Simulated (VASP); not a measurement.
Crystal: HoHg.

```xyz
2
Lattice="3.6574 -0.0165 0.0288 -0.0165 3.6171 -0.0097 0.0288 -0.0097 3.6640" Properties=species:S:1:pos:R:3 pbc="T T T"
Hg    0.0000    0.0000    0.0000
Ho    1.8348    1.7954    1.8415
```

The cell isn't the ideal one: cell strained at random at fixed volume.

- Program: VASP 6.6.1
- Task: relaxation of cell and atoms
- Functional: RPBE
- Potentials or basis: VASP PAW PBE potentials, release 64 (Hg, Ho_3), 4f in core
- Cutoff: 600 eV
- k mesh: 7 × 7 × 7
- Occupations: gaussian, width 0.1 eV
- Spin: collinear spin, ferromagnetic start
- Starting moments: [0.0, 4.0] μB

At the start: pressure 6.2 GPa; volume 24.23 Å³/atom.

**Question.** How do energy, volume and symmetry change on relaxing?

**Answer.** Over 7 steps the energy falls by 38.9 meV/atom and the volume is 26.31 Å³/atom (+8.6 %); space group Pm-3m (No. 221, to 0.05 Å); moment 0.00 μB per cell.

Step by step:
| step | energy change (eV) | largest force (eV/Å) | pressure (GPa) | volume (Å³) |
| --- | --- | --- | --- | --- |
| 1 | 0.0000 | 0.0000 | 6.18 | 48.47 |
| 2 | -0.0532 | 0.0000 | -2.74 | 55.32 |
| 3 | -0.0766 | 0.0000 | -0.05 | 52.68 |
| 4 | -0.0775 | 0.0000 | -0.02 | 52.65 |
| 5 | -0.0777 | 0.0000 | 0.01 | 52.62 |
| 6 | -0.0777 | 0.0000 | 0.02 | 52.62 |
| 7 | -0.0777 | 0.0000 | 0.02 | 52.62 |

Final structure:
```xyz
2
Lattice="3.7483 0.0012 -0.0011 0.0011 3.7445 0.0004 -0.0011 0.0004 3.7489" Properties=species:S:1:pos:R:3 pbc="T T T"
Hg    0.0000    0.0000    0.0000
Ho    1.8741    1.8730    1.8741
```

Caveat: the magnetic or orbital state may not be the lowest; the PAW data sets were made with another functional, which shifts forces and pressure a little.

Cost: the RPBE cell relaxation behind this (2 atoms in its input) took 8.9 min on one MPI rank of Intel Xeon Platinum 8488C (Sapphire Rapids). Command: `mpirun -np 1 vasp_std > vasp.out`. The host was shared with other jobs, which can slow a run.
